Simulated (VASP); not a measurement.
# CaHCl: equation of state with LDA

Crystal: CaHCl.

```
Ca Cl H
1.0
     3.72999    0.00000    0.00000
     0.00000    3.72999    0.00000
     0.00000    0.00000    6.60848
Ca Cl H
2 2 2
Direct
  0.50000 0.00000 0.80345
  0.00000 0.50000 0.19655
  0.50000 0.00000 0.35028
  0.00000 0.50000 0.64972
  0.50000 0.50000 0.00000
  0.00000 0.00000 0.00000
```

```yaml
Program: VASP 6.6.1
Task: equation of state
Functional: LDA
Potentials_or_basis: VASP PAW LDA potentials, release 64 (Ca_sv, Cl, H)
Cutoff: 520 eV
k_mesh: 6 × 6 × 4
Occupations: gaussian, width 0.02 eV
Spin: no spin polarisation
Ladder: gaps
Further_INCAR_settings: ALGO = Normal; EDIFF = 1e-07
```

* Equilibrium volume: 15.32 Å³/atom
* Bulk modulus at fixed shape and positions: 58 GPa
* Pressure derivative of the bulk modulus: 4.2 (rough: it moves with the points fitted)

Energy against volume, from the lowest point:
| volume (Å³/atom) | energy (meV/atom) |
| --- | --- |
| 14.711 | 4.76 |
| 15.017 | 1.15 |
| 15.324 | 0.00 |
| 15.630 | 1.08 |
| 15.937 | 4.16 |


Caveat: the cell was scaled at fixed shape and fractional positions, which overstates the stiffness of a crystal with free parameters, most of all of layers and chains.

The LDA equation of state behind this (6 atoms in its input) took 1.9 min (wall time) on 2 MPI ranks of AMD EPYC 7R43 (Zen 3). The command was `mpirun -np 2 vasp_std > vasp.out`. The host was shared with other jobs, which can slow a run.
